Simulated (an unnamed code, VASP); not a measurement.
# MoSe2 in two plane-wave programs, part 2 of 2

Aim: how closely do two programs agree when they are given the same cell, functional and k mesh? The cell is taken from a series of runs on this material, whose earlier steps may have relaxed, scaled, displaced or heated it; both programs get it as it stands.

VASP 6.6.1 and the unnamed code.

So far: Starting point; VASP: zone-centre phonons, PBE with D3(BJ).

### Step 3. The unnamed code: zone-centre phonons, PBE with D3(BJ)

Level of this step: the unnamed code beside VASP: Kohn-Sham DFT, plane waves, PBE with D3(BJ) (unnamed code).

The unnamed code runs on its PAW soft_1 files.

The same cell, functional and mesh now go to the unnamed code, which takes its cutoff from its data sets.

The input, input.yaml:

```yaml
crystal:
  lattice:
    - [3.2954373516, 0.0, 0.0]
    - [-1.6477186758, 2.8539324631, 0.0]
    - [0.0, 0.0, 13.0915138306]
  atoms:
    - { symbol: Se, position: [0.3333333333, 0.6666666667, 0.6222852496] }
    - { symbol: Se, position: [0.6666666667, 0.3333333333, 0.1222852496] }
    - { symbol: Se, position: [0.3333333333, 0.6666666667, 0.8777147504] }
    - { symbol: Se, position: [0.6666666667, 0.3333333333, 0.3777147504] }
    - { symbol: Mo, position: [0.3333333333, 0.6666666667, 0.25] }
    - { symbol: Mo, position: [0.6666666667, 0.3333333333, 0.75] }
kpoints:
  mp_grid: { grid: [12, 12, 3] }
hamiltonian:
  xc: pbe
  dispersion: d3bj
  pseudopotentials: { kind: paw, paw: { folder: soft_1 } }
scf:
  occupations: { method: fixed }
output:
  eigenvalues: true
phonons:
  method: dfpt
  dielectric: true
  rigid_motions: translations
```

Run with:

```sh
> dft run input.yaml --threads 4 --pin off --max-ram 16384MiB --backend cpu --events-out ev --progress --plain --runs-dir out
```

Numbers of over 12 decimals in the logs are rounded to 6 here.

Output:

```text
Engine: dft, x86_64-unknown-linux-gnu
Pseudopotentials: kind: paw
Pseudopotential: Se, paw, valence charge 16, recommended cutoff 420 eV (normal), soft_1/Se.paw
Pseudopotential: Mo, paw, valence charge 14, recommended cutoff 420 eV (normal), soft_1/Mo.paw
Functional definition: PBE
  parameter kappa = 0.804
  parameter beta = 0.066725
  exchange = pbe_x(kappa = kappa, mu = beta*pi^2/3)
  correlation = pbe_c(beta = beta)
Crystal: 6 atoms, lattice volume = 123.125 Å³
Basis set: ecut = 420 eV, 2467 PW (Γ), exchange–correlation on 48×48×180 points (8 copies of the dense FFT grid, shifted against one another)
Bands: 56, of which v1, the nominal top of the filled ones, is band 46 counted from 1 (45 counted from 0)
Symmetry: 24 space group operations
k-points: 121 of 432 (irreducible under 2 space group operations, time reversal used)
Non-local potential: Se, projectors of the file, l = 0: 2, l = 1: 2, l = 2: 3, l = 3: 1
Non-local potential: Mo, projectors of the file, l = 0: 3, l = 1: 2, l = 2: 2, l = 3: 1
PAW form: soft (Blöchl's): semilocal exchange-correlation on the pseudo side does not see the compensation charge
PAW one-centre angular grid: Se, 590 points (default); XC on 64 Gauss nodes
PAW one-centre angular grid: Mo, 590 points (default); XC on 64 Gauss nodes
Initial density: superposition of atomic densities (chi_scale 0.1, normalization cell, long waves kept (reshape's long-wave potential 0.09 eV rms))
Initial wavefunctions: pseudopotential atomic-orbital guess
Functional: x = pbe(κ = 0.804, μ = 0.219515), c = pbe(β = 0.066725)
SCF iter   1: F=—  HF=-31796.632851 eV  |F-HF|=—  |Δ(HF+E_count)|=         —  Δρ=4.15e-2  dr2=5.47e0  ethr=3.10e-3  ⟨swp⟩=4.8  Hψ=20752  notcnv=0  defer=759
preconditioner: auto → Resta (q_TF=auto, 2.599 Å⁻¹)  ε∞=6.4  [insulator: Δε(μ)=0.777 eV  Ē_g=8.662 eV  n_scr=40 (ndim 8)  ℏωp=20.1 eV  f_vac=0.024  ε∞_Penn≈6.4]
SCF iter   2: F=—  HF=-31795.667226 eV  |F-HF|=—  |Δ(HF+E_count)|=   9.66e-1  Δρ=2.60e-2  dr2=1.46e0  ethr=3.10e-3  ⟨swp⟩=2.0  Hψ=9044  notcnv=0  defer=592
SCF iter   3: F=—  HF=-31795.337954 eV  |F-HF|=—  |Δ(HF+E_count)|=   3.29e-1  Δρ=1.33e-2  dr2=6.51e-1  ethr=1.59e-3  ⟨swp⟩=2.6  Hψ=10175  notcnv=0  defer=488
SCF iter   4: F=—  HF=-31795.258160 eV  |F-HF|=—  |Δ(HF+E_count)|=   7.98e-2  Δρ=3.62e-3  dr2=2.02e-2  ethr=7.08e-4  ⟨swp⟩=2.0  Hψ=7870  notcnv=0  defer=903
SCF iter   5: F=—  HF=-31795.260039 eV  |F-HF|=—  |Δ(HF+E_count)|=   1.88e-3  Δρ=8.58e-4  dr2=2.70e-3  ethr=2.20e-5  ⟨swp⟩=2.0  Hψ=9756  notcnv=0  defer=968
SCF iter   6: F=—  HF=-31795.260897 eV  |F-HF|=—  |Δ(HF+E_count)|=   8.57e-4  Δρ=2.66e-4  dr2=1.28e-4  ethr=2.94e-6  ⟨swp⟩=2.0  Hψ=8752  notcnv=0  defer=968
SCF iter   7: F=—  HF=-31795.261024 eV  |F-HF|=—  |Δ(HF+E_count)|=   1.27e-4  Δρ=9.14e-5  dr2=9.67e-6  ethr=1.40e-7  ⟨swp⟩=2.0  Hψ=11353  notcnv=0  defer=373
SCF iter   8: F=—  HF=-31795.261037 eV  |F-HF|=—  |Δ(HF+E_count)|=   1.21e-5  Δρ=3.32e-5  dr2=1.33e-6  ethr=1.05e-8  ⟨swp⟩=2.0  Hψ=11848  notcnv=0  defer=242
SCF iter   9: F=—  HF=-31795.261032 eV  |F-HF|=—  |Δ(HF+E_count)|=   4.20e-6  Δρ=1.08e-5  dr2=1.03e-7  ethr=1.45e-9  ⟨swp⟩=2.1  Hψ=11877  notcnv=0  defer=242
SCF iter  10: F=—  HF=-31795.261033 eV  |F-HF|=—  |Δ(HF+E_count)|=   2.51e-7  Δρ=2.77e-6  dr2=9.25e-9  ethr=1.12e-10  ⟨swp⟩=2.0  Hψ=11396  notcnv=0  defer=242
SCF iter  11: F=—  HF=-31795.261033 eV  |F-HF|=—  |Δ(HF+E_count)|=   2.49e-8  Δρ=6.96e-7  dr2=5.57e-10  ethr=1.01e-11  ⟨swp⟩=2.2  Hψ=12026  notcnv=0  defer=242
SCF iter  12: F=—  HF=-31795.261033 eV  |F-HF|=—  |Δ(HF+E_count)|=  5.28e-10  Δρ=2.39e-7  dr2=1.31e-10  ethr=1.00e-12  ⟨swp⟩=13.6  Hψ=39147  notcnv=0
SCF iter  13: F=-31795.261033 eV  HF=-31795.261033 eV  |F-HF|=6.55e-11  |Δ(HF+E_count)|=  3.27e-11  Δρ=1.61e-7  dr2=8.09e-11  ethr=1.00e-12  ⟨swp⟩=6.0  Hψ=30750  notcnv=0
SCF 1 converged in 13 iterations: F = -31795.261033 eV  dr2 = 8.09e-11
  greatest PAW one-centre occupation: 1.000 electrons in one spin orbital (limit 2), on the Se atom at site 2 (counted from 0), in its partial waves of l = 2
NSCF: frozen V_eff on 4 k-points
DFPT response loops at Γ: preconditioner auto → Resta (q_TF=auto, 2.599 Å⁻¹)  ε∞=8.1 (no band partly filled); β = 1.00, the filter's whole step (`scf.mixing.beta` (0.50) is not read by the response loops at its default; to damp them type it under 1.00, their step now; it binds the ground state too); Broyden in place of MSR1
── the response to a field inside a basis, on 12×12×4 k-points: an SCF that follows is theirs, and a resumed run solves both again ──
Bands: 47, of which v1, the nominal top of the filled ones, is band 46 counted from 1 (45 counted from 0)
k-points: 84 of 576 (irreducible under 8 space group operations)
Initial density: handed on by an earlier stage of this run
Initial wavefunctions: pseudopotential atomic-orbital guess (no wavefunctions were taken with the density)
Eigensolver: Dense (84 Hₖ)
SCF iter   1: F=—  HF=-31795.030128 eV  |F-HF|=—  |Δ(HF+E_count)|=         —  Δρ=5.09e-4  dr2=1.10e-4  ethr=1.00e-1
preconditioner: auto → Resta (q_TF=auto, 2.599 Å⁻¹)  ε∞=9.9  [insulator: Δε(μ)=0.965 eV  Ē_g=6.715 eV  n_scr=40 (ndim 8)  ℏωp=20.1 eV  f_vac=0.053  ε∞_Penn≈9.9]
SCF iter   2: F=—  HF=-31795.030204 eV  |F-HF|=—  |Δ(HF+E_count)|=   7.58e-5  Δρ=2.96e-4  dr2=4.22e-5  ethr=1.19e-7
SCF iter   3: F=—  HF=-31795.030244 eV  |F-HF|=—  |Δ(HF+E_count)|=   4.01e-5  Δρ=6.19e-5  dr2=8.21e-6  ethr=4.59e-8
SCF iter   4: F=—  HF=-31795.030243 eV  |F-HF|=—  |Δ(HF+E_count)|=   7.85e-7  Δρ=2.43e-5  dr2=1.02e-6  ethr=8.92e-9
SCF iter   5: F=-31795.030244 eV  HF=-31795.030244 eV  |F-HF|=1.35e-8  |Δ(HF+E_count)|=   4.61e-7  Δρ=7.51e-6  dr2=8.68e-8  ethr=1.11e-9
SCF 1 converged in 5 iterations: F = -31795.030244 eV  dr2 = 8.68e-8
  greatest PAW one-centre occupation: 1.000 electrons in one spin orbital (limit 2), on the Se atom at site 3 (counted from 0), in its partial waves of l = 2
DFPT response loops at Γ: preconditioner auto → Resta (q_TF=auto, 2.599 Å⁻¹)  ε∞=7.9 (no band partly filled); β = 1.00, the filter's whole step (`scf.mixing.beta` (0.50) is not read by the response loops at its default; to damp them type it under 1.00, their step now; it binds the ground state too); Broyden in place of MSR1
SCF converged after 13 iterations
Free energy (F): -31795.261033 eV
Harris-Foulkes:  -31795.261033 eV  (|F-HF|=6.55e-11)
Internal energy: -31795.261033 eV  (E = F + TS)
E sigma→0 (E₀):  -31795.261033 eV
Fermi energy:    11.746904 eV
--- Per-component energies (eV) ---
  E_band       = -1684.862721
  E_kinetic    = 1288.619036
  E_local      = -12891.174420  (includes V_loc(G=0)·N_el)
  E_nonlocal   = -1119.703323
  E_hartree    = 6455.937126
  E_xc         = -694.387210
  E_vxc        = -803.098161  (∫ρ·V_xc dr)
  E_paw        = -14943.787083  (= ΣΔE_a)
  E_vpaw       = -1071.378374  (= ΣTr[D̂ρ^β])
  E_aug_tail   = -0.001409  (compensation charges beyond the density's cutoff)
  E_ewald      = -9887.999590
  E_disp       = -2.764160  (pairwise vdW)
  E_smearing   = -0.000000  (= −TS)
  E_closure    = -0.000000  (closes the sum)
  Σ components = -31795.261033   (vs F -31795.261033, Δ=0.00e0)
--- Band table (eV; the first three rows and the last of 121) ---
  k-point 0: bands = [... 42 lower, 10.3215, 10.7185, 10.9023, 11.7469, 14.2712, 14.2712, 14.3323, 14.3323, ... 6 higher]
  k-point 1: bands = [... 42 lower, 10.3113, 10.3113, 11.3919, 11.6692, 14.2783, 14.2783, 14.3038, 14.3038, ... 6 higher]
  k-point 2: bands = [... 42 lower, 10.3179, 10.7394, 11.1002, 11.5993, 14.0485, 14.0732, 14.1201, 14.2290, ... 6 higher]
  k-point 120: bands = [... 42 lower, 9.6372, 9.8136, 10.9753, 11.0379, 13.0996, 13.3778, 13.7428, 13.7926, ... 6 higher]
--- Phonons (Γ-DFPT): 4 representative perturbations + reference, on 121 of 432 k-points (Σ response iterations 14) ---
  k mesh reduced under 2 symmetry operations, with k and −k counted as one. Each operation leaves every solved perturbation unchanged. A smaller set is not considered because the run solves the response to a homogeneous field
  ASR residual: 1.386e-4 → 0.000e0 eV/Å²; symmetrization residual: 1.017e-4 eV/Å²
  pairwise dispersion correction: d3bj (s6 = 1.0, s8 = 0.7875, a1 = 0.4289, a2_bohr = 4.4407), with the weights of each atom's references fixed at the reference crystal's, and the forces and stress that the weights' published response gives there kept as a pressure on the atom's counted neighbours (hamiltonian.dispersion)
  ASR residual per site (eV/Å²): 1.08e-4 1.08e-4 1.08e-4 1.08e-4 1.39e-4 1.39e-4
  Γ frequencies (cm⁻¹): 0.00 0.00 0.00 23.50 23.50 37.03 163.82 163.82 165.17 165.17 236.15 239.81 279.86 279.86 279.96 279.96 343.87 346.78
  ε∞ (high-frequency dielectric tensor):
       16.604766     0.000000     0.000000
        0.000000    16.604766     0.000000
        0.000000     0.000000     7.579712
  ε⁰ (static dielectric tensor: ions relaxed, cell fixed):
       17.141593     0.000000    -0.000000
        0.000000    17.141593    -0.000000
       -0.000000    -0.000000     7.675109
  ε⁰ − ε∞ (ionic part):
        0.536827     0.000000    -0.000000
        0.000000     0.536827    -0.000000
       -0.000000    -0.000000     0.095398
  softest optical mode at Γ: 23.50 cm⁻¹; the repairs (sum rule, projections) moved no ω² at Γ by more than (2.59 cm⁻¹)²
  Born effective charges Z* (e; rows j = field, columns β = displacement):
    site 0:
         0.88629   -0.00000   -0.00000
        -0.00000    0.88629   -0.00000
         0.00000    0.00000    0.45892
    site 1:
         0.88629   -0.00000    0.00000
         0.00000    0.88629   -0.00000
         0.00000    0.00000    0.45892
    site 2:
         0.88629    0.00000    0.00000
        -0.00000    0.88629    0.00000
         0.00000   -0.00000    0.45892
    site 3:
         0.88629   -0.00000   -0.00000
        -0.00000    0.88629    0.00000
        -0.00000   -0.00000    0.45892
    site 4:
        -1.77259    0.00000   -0.00000
         0.00000   -1.77259    0.00000
         0.00000    0.00000   -0.91783
    site 5:
[...]
Z* charge neutrality: 3.245e-2 e pre-enforcement
  solved inside a basis spanned on kpoints, on 12×12×4 k-points, its susceptibility summed on 16×16×4: ε∞ is read to err by 9.0e-2, Z* by 2.7e-2 e (field_mesh: kpoints solves on kpoints); Z* is corrected for what the basis lacks
  optical modes at Γ without the LO–TO term, one row a degenerate level:
      ω (cm⁻¹)  modes    IR ((D/Å)²/amu)
[...]
optical modes at Γ + LO–TO along q̂ = [1.0000, 0.0000, 0.0000]:
      ω (cm⁻¹)  modes    IR ((D/Å)²/amu)
[...]
optical modes at Γ + LO–TO along q̂ = [0.0000, 1.0000, 0.0000]:
      ω (cm⁻¹)  modes    IR ((D/Å)²/amu)
[...]
optical modes at Γ + LO–TO along q̂ = [0.0000, 0.0000, 1.0000]:
      ω (cm⁻¹)  modes    IR ((D/Å)²/amu)
[...]
163.82      2             0.0000
        165.17      2             0.0000
        236.15      1             0.0000
        239.81      1             0.0000
        279.86      2             0.0000
        279.96      2             4.8579
        346.03      1             0.6512
        346.78      1             0.0000
```

Wall time 3 min (4 threads of Intel Xeon Platinum 8488C (Sapphire Rapids), shared host); peak memory 3.2 GiB.

### Step 4. Comparison

Known differences besides the potentials themselves: fixed occupations in the unnamed code, narrow Gaussian smearing in VASP; the data sets hold 92 valence electrons in the unnamed code (on its PAW soft_1 files) and 52 in VASP; the cutoff is 420 eV in the unnamed code and 500 eV in VASP; the unnamed code takes the dispersion share of the force constants at frozen C6 weights, VASP differentiates the full forces; VASP uses finite displacements, the unnamed code perturbation theory. Total energies have different zeros and are not compared.

Compared:

```tsv
quantity	unnamed code	VASP	difference
optical mode 1 to 2 (cm⁻¹)	23.5	24.1	-0.6
optical mode 3 (cm⁻¹)	37.0	37.0	+0.1
optical mode 4 to 5 (cm⁻¹)	163.8	164.1	-0.18 %
optical mode 6 to 7 (cm⁻¹)	165.2	165.5	-0.17 %
optical mode 8 (cm⁻¹)	236.2	236.9	-0.33 %
optical mode 9 (cm⁻¹)	239.8	240.6	-0.32 %
optical mode 10 to 13 (cm⁻¹)	279.9	280.3	-0.16 %
optical mode 14 (cm⁻¹)	343.9	344.9	-0.30 %
optical mode 15 (cm⁻¹)	346.8	347.8	-0.31 %
```

Modes are paired by rising frequency, not by their patterns, so a pair may set unlike modes beside each other; they are those without the splitting of longitudinal modes.

### Step 5. What came out

```json
{
  "r.m.s. difference of the optical zone-centre modes, each program's sorted by frequency (zone-centre phonons, PBE with D3(BJ))": "0.59 cm⁻¹"
}
```

The r.m.s. difference of the optical zone-centre modes, each program's sorted by frequency is 0.59 cm⁻¹ (zone-centre phonons, PBE with D3(BJ)). The data sets hold unlike numbers of valence electrons (92 in the unnamed code and 52 in VASP), so part of the differences may come from the potentials. Such differences can come from data sets, numerical settings and the points named under the comparisons, not from the functional's error against experiment.

[Lines on the potential files, build, host, timing and source positions are cut from VASP's logs without a mark.]

[Logs are printed without paths, hosts, clocks, repeated set-up lines and the standing remarks that a program may print on its own settings, such as how far it seeks lower states.]

[Hosts, paths, dates, database ids (printed as entryN), source tags and the programs' standing remarks are cut or masked in the printed files.]

[VASP runs that did not converge can be left out without a line of their own.]
